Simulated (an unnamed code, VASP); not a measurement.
## Ta in two plane-wave programs

Wanted: the spread between two codes on one cell, functional and k mesh. The structure shown is the start of the unnamed-code relaxation below; VASP solves that cell, so the two are compared at the walk's first step.

Calculated with the unnamed code; plane waves, with VASP 6.6.1 beside it; PBEsol.

## (1) The structure

The cell holds 12 atoms: 12 Ta. Its edges and angles: a = 5.477 Å, b = 7.385 Å, c = 27.831 Å, α = 90.0°, β = 90.0°, γ = 160.7°. It derives from Ta. As first built, before any earlier steps moved the atoms or strained the cell (in the runner's words): stoichiometric True; symmetric True. Vacuum lies along c.

## (2) the unnamed code: relaxation, PBEsol

The unnamed code runs on its default PAW (the set named soft_2) files.

The two programs are compared at the cell with which this relaxation starts, whose forces are those of its first step.

The input, input.yaml:

```yaml
crystal:
  lattice:
    - [5.4766761838, 0.0, 0.0]
    - [-6.970315143, 2.4391022067, 0.0]
    - [0.0, 0.0, 27.8309092157]
  atoms:
    - { symbol: Ta, position: [0.083333333, 0.083333333, 0.766446725] }
    - { symbol: Ta, position: [0.75, 0.25, 0.718001866] }
    - { symbol: Ta, position: [0.416666667, 0.416666667, 0.669557007] }
    - { symbol: Ta, position: [0.083333333, 0.583333333, 0.621112148] }
    - { symbol: Ta, position: [0.75, 0.75, 0.572667289] }
    - { symbol: Ta, position: [0.416666667, 0.916666667, 0.52422243] }
    - { symbol: Ta, position: [0.083333333, 0.083333333, 0.47577757] }
    - { symbol: Ta, position: [0.75, 0.25, 0.427332711] }
    - { symbol: Ta, position: [0.416666667, 0.416666667, 0.378887852] }
    - { symbol: Ta, position: [0.083333333, 0.583333333, 0.330442993] }
    - { symbol: Ta, position: [0.75, 0.75, 0.281998134] }
    - { symbol: Ta, position: [0.416666667, 0.916666667, 0.233553275] }
kpoints:
  mp_grid: { grid: [16, 16, 1] }
scf:
  occupations: { method: fermi_dirac, width: 0.05 }
  n_extra_bands: 11
hamiltonian:
  xc: pbesol
  pseudopotentials: { kind: paw }
output:
  forces: true
  write_potential: true
  volumetric_format: []
relax:
  f_tol: 0.03
  max_steps: 45
  constraints: [{ sites: [4, 5, 6, 7] }]
```

On the command line:

```sh
dft run input.yaml --threads 4 --pin off --max-ram 12288MiB --backend cpu --events-out ev --progress --plain --runs-dir out
```

Numbers of over 12 decimals in the logs are rounded to 6 here.

The program printed:

```text
basis.fft_grid_basis auto: the FFT boxes are laid along the combinations [[1, 1, 0], [-2, -1, 0], [0, 0, 1]] of the cell's own vectors, 2.860, 4.671 and 27.831 Å long. The dense box has 20×32×192 points. Along the cell's own vectors, as sized, it would have 40×50×192, 3.12 times as many. basis.fft_grid_basis: typed keeps the cell's own vectors: state it where this run's energies or levels are differenced outside the  [...]
scf.n_extra_bands = 11 over 78 filled bands (N_el = 156.0): the run solves 89 bands
Engine: dft, aarch64-unknown-linux-gnu
Pseudopotentials: kind: paw
Pseudopotential: Ta, paw, valence charge 13, recommended cutoff 420 eV (normal), Ta.paw
Functional definition: PBEsol
  exchange = pbesol_x
  correlation = pbesol_c
Crystal: 12 atoms, lattice volume = 371.770 Å³
Basis set: ecut = 420 eV, 7271 PW (Γ), FFT grids on a1+a2, −2a1−a2, a3, exchange–correlation on 40×64×384 points (8 copies of the dense FFT grid, shifted against one another)
Bands: 89, of which v1, the nominal top of the filled ones, is band 78 counted from 1 (77 counted from 0)
Symmetry: 4 space group operations
Space group: P21/m (ITA 11), of the structure as read, at distance tolerance 7.2e-5 Å
k-points: 81 of 256
Non-local potential: Ta, projectors of the file, l = 0: 3, l = 1: 2, l = 2: 2, l = 3: 1
PAW form: soft (Blöchl's): semilocal exchange-correlation on the pseudo side does not see the compensation charge
PAW frozen core: Ta, regenerated for the run's functional, and the local potential with it (the file was generated under x = pbe(κ = 0.804, μ = 0.219515), c = pbe(β = 0.066725))
PAW one-centre angular grid: Ta, 590 points (default); XC on 64 Gauss nodes
Initial density: superposition of atomic densities (neutral atoms: chi_scale 0, normalization atom), corrected by the library's trained network
Initial wavefunctions: pseudopotential atomic-orbital guess
Functional: x = pbesol(κ = 0.804, μ = 0.123457), c = pbesol(β = 0.046)
SCF iter   1: F=—  HF=-117673.024148 eV  |F-HF|=—  |Δ(HF+E_count)|=         —  Δρ=1.20e-2  dr2=3.02e1  ethr=1.77e-3  ⟨swp⟩=10.0  Hψ=34853  notcnv=0  defer=14
preconditioner: auto → LDOS  [metal: Δε(μ)=0.003 eV  Ē_g=3.299 eV  σ=0.050 eV  W_gap=0.02  n_scr=68 (ndim 8)  ℏωp=14.9 eV  f_vac=0.351  D(μ)=15.99/eV (n_scr^D=146)  β→1.0]
SCF iter   2: F=—  HF=-117672.672245 eV  |F-HF|=—  |Δ(HF+E_count)|=   3.52e-1  Δρ=3.24e-3  dr2=1.25e-1  ethr=1.77e-3  ⟨swp⟩=3.6  Hψ=9529  notcnv=0  defer=49
SCF iter   3: F=—  HF=-117672.669334 eV  |F-HF|=—  |Δ(HF+E_count)|=   2.91e-3  Δρ=1.15e-3  dr2=3.59e-2  ethr=8.02e-5  ⟨swp⟩=3.1  Hψ=11871  notcnv=0  defer=57
SCF iter   4: F=—  HF=-117672.667778 eV  |F-HF|=—  |Δ(HF+E_count)|=   1.56e-3  Δρ=2.00e-4  dr2=2.29e-4  ethr=2.30e-5  ⟨swp⟩=2.0  Hψ=8849  notcnv=0  defer=57
SCF iter   5: F=—  HF=-117672.668216 eV  |F-HF|=—  |Δ(HF+E_count)|=   4.37e-4  Δρ=7.44e-5  dr2=3.80e-5  ethr=1.47e-7  ⟨swp⟩=3.0  Hψ=14993  notcnv=0  defer=57
SCF iter   6: F=-117672.668226 eV  HF=-117672.668225 eV  |F-HF|=8.12e-7  |Δ(HF+E_count)|=   9.72e-6  Δρ=2.18e-5  dr2=4.91e-6  ethr=1.44e-8  ⟨swp⟩=13.9  Hψ=73341  notcnv=0
SCF 1 converged in 6 iterations: F = -117672.668226 eV  dr2 = 4.91e-6
  Residual-converged pass: ⟨swp⟩=1.0  Hψ=7535  notcnv=0  max |occ|·‖R‖ = 7.1e-9 eV (tolerance 1.0e-8 eV)  dr2=4.91e-6  dr2_onsite=1.46e-8  max |Δocc| = 3.2e-10
  greatest PAW one-centre occupation: 1.000 electrons in one spin orbital (limit 2), on the Ta atom at site 6 (counted from 0), in its partial waves of l = 0
relax step   1: F+E_penalty+E_count = -117672.66822612 eV  Δ(F+E_penalty+E_count) = +0.000e0 eV  max|allowed force component| = 1.470e0 eV/Å  Δτ_max = 0.0000 Å  (6 SCF iters, dr2 threshold 2.25e-5 eV, accepted)
Initial density: handed on by an earlier stage of this run
Initial wavefunctions: those handed on with the density
iter 1 solved again at ethr=1.28e-3 eV; its pass at ethr=3.10e-3 eV (dr2=1.99e0 eV) is discarded
SCF iter   1: F=—  HF=-117673.227737 eV  |F-HF|=—  |Δ(HF+E_count)|=         —  Δρ=1.20e-2  dr2=2.95e0  ethr=1.28e-3  ⟨swp⟩=1.1  Hψ=24453  notcnv=0  defer=51
preconditioner: auto → LDOS  [metal: Δε(μ)=0.004 eV  Ē_g=3.320 eV  σ=0.050 eV  W_gap=0.02  n_scr=68 (ndim 8)  ℏωp=14.9 eV  f_vac=0.366  D(μ)=16.36/eV (n_scr^D=154)  β→1.0]
SCF iter   2: F=—  HF=-117673.120432 eV  |F-HF|=—  |Δ(HF+E_count)|=   1.07e-1  Δρ=7.30e-3  dr2=5.81e-1  ethr=1.28e-3  ⟨swp⟩=3.6  Hψ=11813  notcnv=0  defer=51
[...]
relax step   5: F+E_penalty+E_count = -117673.10548026 eV  Δ(F+E_penalty+E_count) = -2.923e-3 eV  max|allowed force component| = 8.242e-3 eV/Å  Δτ_max = 0.0231 Å  (7 SCF iters, accepted)
NSCF: frozen V_eff on 81 k-points
the band table was solved once a step of the walk had ended and its energy, with any forces and stress, was formed, with the checks that follow a solve (34666 applications of the Hamiltonian). They found nothing against the state; the energy, forces and stress were not computed again (output.eigenvalues in the input reference)
WARN: The output density's exchange-correlation potential varies sharply where the density is thin. Do not read a vacuum level from v_tot or v_xc, or from such a field of the output density. On a cell that repeats whose density bears no net charge and no dipole along the vacuum's axis use v_es (v_loc + v_h of the components); under efield.dipole_correction with no amplitude use v_es + v_field, which holds any externa [...]
SCF converged after 7 iterations
Free energy (F): -117673.105480 eV
Harris-Foulkes:  -117673.105480 eV  (|F-HF|=2.27e-8)
Internal energy: -117672.968741 eV  (E = F + TS)
E sigma→0 (E₀):  -117673.037111 eV
Entropy (-TS):   -0.136739 eV (-11.395 meV/atom)
Fermi energy:    9.175239 eV
--- Per-component energies (eV) ---
  E_band       = -2723.758693
  E_kinetic    = 4390.045149
  E_local      = -148488.377071  (includes V_loc(G=0)·N_el)
  E_nonlocal   = 214.752792
  E_hartree    = 72490.456826
  E_xc         = -2598.566107
  E_vxc        = -2438.922690  (∫ρ·V_xc dr)
  E_paw        = -99270.979267  (= ΣΔE_a)
  E_vpaw       = -1382.133662  (= ΣTr[D̂ρ^β])
  E_aug_tail   = 0.001697  (compensation charges beyond the density's cutoff)
  E_ewald      = 55587.133480
  E_core_change = 2.563758  (= ΣΔE_core)
  E_smearing   = -0.136739  (= −TS)
  E_closure    = 0.000000  (closes the sum)
  Σ components = -117673.105480   (vs F -117673.105480, Δ=0.00e0)
--- Forces (eV/Å), atoms counted from 1 ---
  atom   1  Ta    -0.00136237     0.00222473    -0.00793026
  atom   2  Ta    -0.00311467     0.00508623     0.00327741
  atom   3  Ta     0.00384305    -0.00627567     0.00338818
  atom   4  Ta    -0.00241306     0.00394051     0.00824241
  atom   5  Ta     0.01841295    -0.03006821    -0.18749702
  atom   6  Ta     0.00827632    -0.01351517     0.01524578
  atom   7  Ta    -0.00827632     0.01351517    -0.01524578
  atom   8  Ta    -0.01841295     0.03006821     0.18749702
  atom   9  Ta     0.00241306    -0.00394051    -0.00824241
  atom  10  Ta    -0.00384305     0.00627567    -0.00338818
  atom  11  Ta     0.00311467    -0.00508623    -0.00327741
  atom  12  Ta     0.00136237    -0.00222473     0.00793026
  max |Σ_I F_I| component: 3.99e-17 eV/Å
--- Band table (eV; the first three rows and the last of 81) ---
  k-point 0: bands = [... 74 lower, 8.8859, 9.1058, 9.1929, 9.3524, 9.4542, 9.4987, 9.6846, 9.8570, ... 7 higher]
  k-point 1: bands = [... 74 lower, 8.9697, 9.0682, 9.1911, 9.3713, 9.3995, 9.5177, 9.6886, 9.7777, ... 7 higher]
  k-point 2: bands = [... 74 lower, 8.9462, 9.0461, 9.1363, 9.2404, 9.2886, 9.4129, 9.5001, 9.5885, ... 7 higher]
  k-point 80: bands = [... 74 lower, 8.7703, 8.7703, 8.8243, 8.8243, 9.0596, 9.0596, 9.4635, 9.4635, ... 7 higher]
--- Relaxed structure (5 steps of the walk, 5 accepted, 0 SCFs on fresh bases) ---
  F+E_penalty+E_count = -117673.10548026 eV   max|allowed force component| = 8.242e-3 eV/Å
  atoms:
    - { symbol: Ta, position: [0.134981, 0.134981, 0.756659] }
    - { symbol: Ta, position: [0.732510, 0.232510, 0.716168] }
    - { symbol: Ta, position: [0.422476, 0.422476, 0.667387] }
    - { symbol: Ta, position: [0.085199, 0.585199, 0.619601] }
    - { symbol: Ta, position: [0.75, 0.750000, 0.572667289] }
    - { symbol: Ta, position: [0.416666667, 0.916667, 0.52422243] }
    - { symbol: Ta, position: [0.083333, 0.083333, 0.47577757] }
    - { symbol: Ta, position: [0.75, 0.250000, 0.427332711] }
    - { symbol: Ta, position: [0.414801, 0.414801, 0.380399] }
    - { symbol: Ta, position: [0.077524, 0.577524, 0.332613] }
    - { symbol: Ta, position: [0.767490, 0.767490, 0.283832] }
    - { symbol: Ta, position: [0.365019, 0.865019, 0.243341] }
```

Wall time 2.8 min (4 threads of Arm Neoverse V2, shared host); peak memory 2.2 GiB.

The column dr2 measures how far the density is from self-consistency, as an energy; F and HF (Harris–Foulkes) agree once it is small.

## (3) VASP: single point, PBEsol, start cell

The same cell, functional, mesh and smearing now go to VASP, with its own data sets.

Lines of VASP's logs that name or quote its potential files are left out.

The input, INCAR:

```
SYSTEM = Ta
PREC = Accurate
ENCUT = 400
EDIFF = 1E-06
NELM = 120
ISMEAR = -1
SIGMA = 0.05
LREAL = .FALSE.
ALGO = Normal
GGA = PS
NBANDS = 81
LASPH = .TRUE.
LORBIT = 11
LWAVE = .FALSE.
LCHARG = .FALSE.
ISIF = 2
GGA_COMPAT = .FALSE.
KPAR = 2
```

The input, POSCAR:

```
Ta
1.0
    5.4766761838      0.0000000000      0.0000000000
   -6.9703151430      2.4391022067      0.0000000000
    0.0000000000      0.0000000000     27.8309092157
Ta
12
Direct
    0.0833335912      0.0833335422      0.7664467170
    0.7500002793      0.2500002303      0.7180018750
    0.4166669674      0.4166669184      0.6695569970
    0.0833334560      0.5833334070      0.6211121551
    0.7500001440      0.7500000950      0.5726672771
    0.4166668321      0.9166667831      0.5242224350
    0.0833335912      0.0833335422      0.4757775572
    0.7500002793      0.2500002303      0.4273327151
    0.4166669674      0.4166669184      0.3788878372
    0.0833334560      0.5833334070      0.3304429951
    0.7500001440      0.7500000950      0.2819981172
    0.4166668321      0.9166667831      0.2335532752
```

The input, KPOINTS:

```
Automatic mesh
0
Gamma
16 16 1
0 0 0
```

PAW data sets: Ta_pv (PBE family, release 64).

On the command line:

```sh
mpirun -np 2 vasp_std
```

The program printed:

```text
[banner, memory and clock lines left out]
running    2 mpi-ranks, on    1 nodes
 distrk:  each k-point on    1 cores,    2 groups
 distr:  one band on    1 cores,    1 groups

 POSCAR found type information on POSCAR Ta
 POSCAR found :  1 types and      12 ions
|                                                                             |
|               ----> ADVICE to this user running VASP <----                  |
|                                                                             |
|     You enforced a specific xc type in the INCAR file but a different       |
|     [... a line on the potential file left out ...]
|     I HOPE YOU KNOW WHAT YOU ARE DOING!                                     |
|                                                                             |

 LDA part: xc-table for (Slater+PW92), standard interpolation
 POSCAR, INCAR and KPOINTS ok, starting setup
 FFT: planning ... GRIDC
 FFT: planning ... GRID_SOFT
 FFT: planning ... GRID
 WAVECAR not read
 entering main loop
       N       E                     dE             d eps       ncg     rms          rms(c)
DAV:   1     0.115751718889E+04    0.11575E+04   -0.67022E+04 16370   0.129E+03
DAV:   2    -0.969618648694E+02   -0.12545E+04   -0.12210E+04 14788   0.407E+02
DAV:   3    -0.155151506824E+03   -0.58190E+02   -0.55521E+02 17091   0.751E+01
DAV:   4    -0.157610299130E+03   -0.24588E+01   -0.24174E+01 17164   0.139E+01
DAV:   5    -0.157717003796E+03   -0.10670E+00   -0.10630E+00 18051   0.242E+00    0.466E+01
DAV:   6    -0.279358870462E+03   -0.12164E+03   -0.80059E+02 20501   0.921E+01    0.451E+01
DAV:   7    -0.168937963106E+03    0.11042E+03   -0.17283E+03 20079   0.550E+01    0.362E+01
DAV:   8    -0.158073080570E+03    0.10865E+02   -0.26653E+02 16836   0.399E+01    0.153E+01
DAV:   9    -0.146926403130E+03    0.11147E+02   -0.53750E+01 17380   0.166E+01    0.798E+00
DAV:  10    -0.146890300571E+03    0.36103E-01   -0.71219E+00 17476   0.686E+00    0.681E+00
DAV:  11    -0.146619995115E+03    0.27031E+00   -0.79794E-01 17044   0.410E+00    0.617E+00
DAV:  12    -0.146167269726E+03    0.45273E+00   -0.25892E-01 16060   0.228E+00    0.507E+00
DAV:  13    -0.145657971498E+03    0.50930E+00   -0.35288E-01 15508   0.217E+00    0.345E+00
DAV:  14    -0.145482698346E+03    0.17527E+00   -0.12894E-01 16436   0.951E-01    0.242E+00
[...]
DAV:  23    -0.145321715819E+03   -0.44043E-03   -0.16243E-04 16195   0.416E-02    0.292E-02
DAV:  24    -0.145322144199E+03   -0.42838E-03   -0.14549E-04 15076   0.350E-02    0.150E-02
DAV:  25    -0.145322503283E+03   -0.35908E-03   -0.46416E-05 13684   0.282E-02    0.721E-03
DAV:  26    -0.145322605931E+03   -0.10265E-03   -0.11038E-05 13292   0.886E-03    0.627E-03
DAV:  27    -0.145322643370E+03   -0.37439E-04   -0.22369E-06 10572   0.571E-03    0.266E-03
DAV:  28    -0.145322657433E+03   -0.14063E-04   -0.10521E-06 10124   0.313E-03    0.289E-03
DAV:  29    -0.145322661578E+03   -0.41441E-05   -0.92872E-07  9668   0.244E-03    0.991E-04
DAV:  30    -0.145322662038E+03   -0.46089E-06   -0.14971E-07  8956   0.138E-03
   1 F= -.14532266E+03 E0= -.14525183E+03  d E =-.141673E+00
```

[end of part 1 of 2]

[Lines on the potential files, build, host, timing and source positions are cut from VASP's logs without a mark.]

[Logs are printed without paths, hosts, clocks, repeated set-up lines and the standing remarks that a program may print on its own settings, such as how far it seeks lower states.]

[Hosts, paths, dates, database ids (printed as entryN), source tags and the programs' standing remarks are cut or masked in the printed files.]

[VASP runs that did not converge can be left out without a line of their own.]
